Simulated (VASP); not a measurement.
SnSb, 8 atoms in the cell. The cell holds a slab with vacuum, 8 atoms: a = 4.335 Å, b = 4.335 Å, c = 27.387 Å, α = 90.00°, β = 90.00°, γ = 120.00°.  The cell isn't the ideal one: the (1 1 1) slab of SnSb, cut from the database cell, not relaxed.

* Program: VASP 6.6.1
* Task: single point
* Functional: PBE
* Dispersion: MBD-FI
* Potentials or basis: VASP PAW PBE potentials, release 54 (Sb, Sn_d)
* Cutoff: 520 eV
* k mesh: 7 × 7 × 1
* Occupations: fermi-dirac, width 0.1 eV
* Spin: no spin polarisation
* Dipole correction: yes
* Further INCAR settings: ALGO = Normal; EDIFF = 1e-06; NBANDS = 48

Potentials or basis: VASP PAW PBE potentials, release 54 (Sb, Sn_d).

Launch:

```sh
$ cat potpaw_PBE.54/Sb/POTCAR potpaw_PBE.54/Sn_d/POTCAR > POTCAR
$ mpirun -np 1 vasp_std > vasp.out
```

Hardware: 1 thread of Intel(R) Xeon(R) 6975P-C (Granite Rapids) (shared host).

Task: Estimate the wall time of this run.

Result: Wall time 4.3 min on 1 thread of Intel(R) Xeon(R) 6975P-C (Granite Rapids) (shared host), peak memory 0.54 GiB. Counts: scf iterations 27, k points 8.
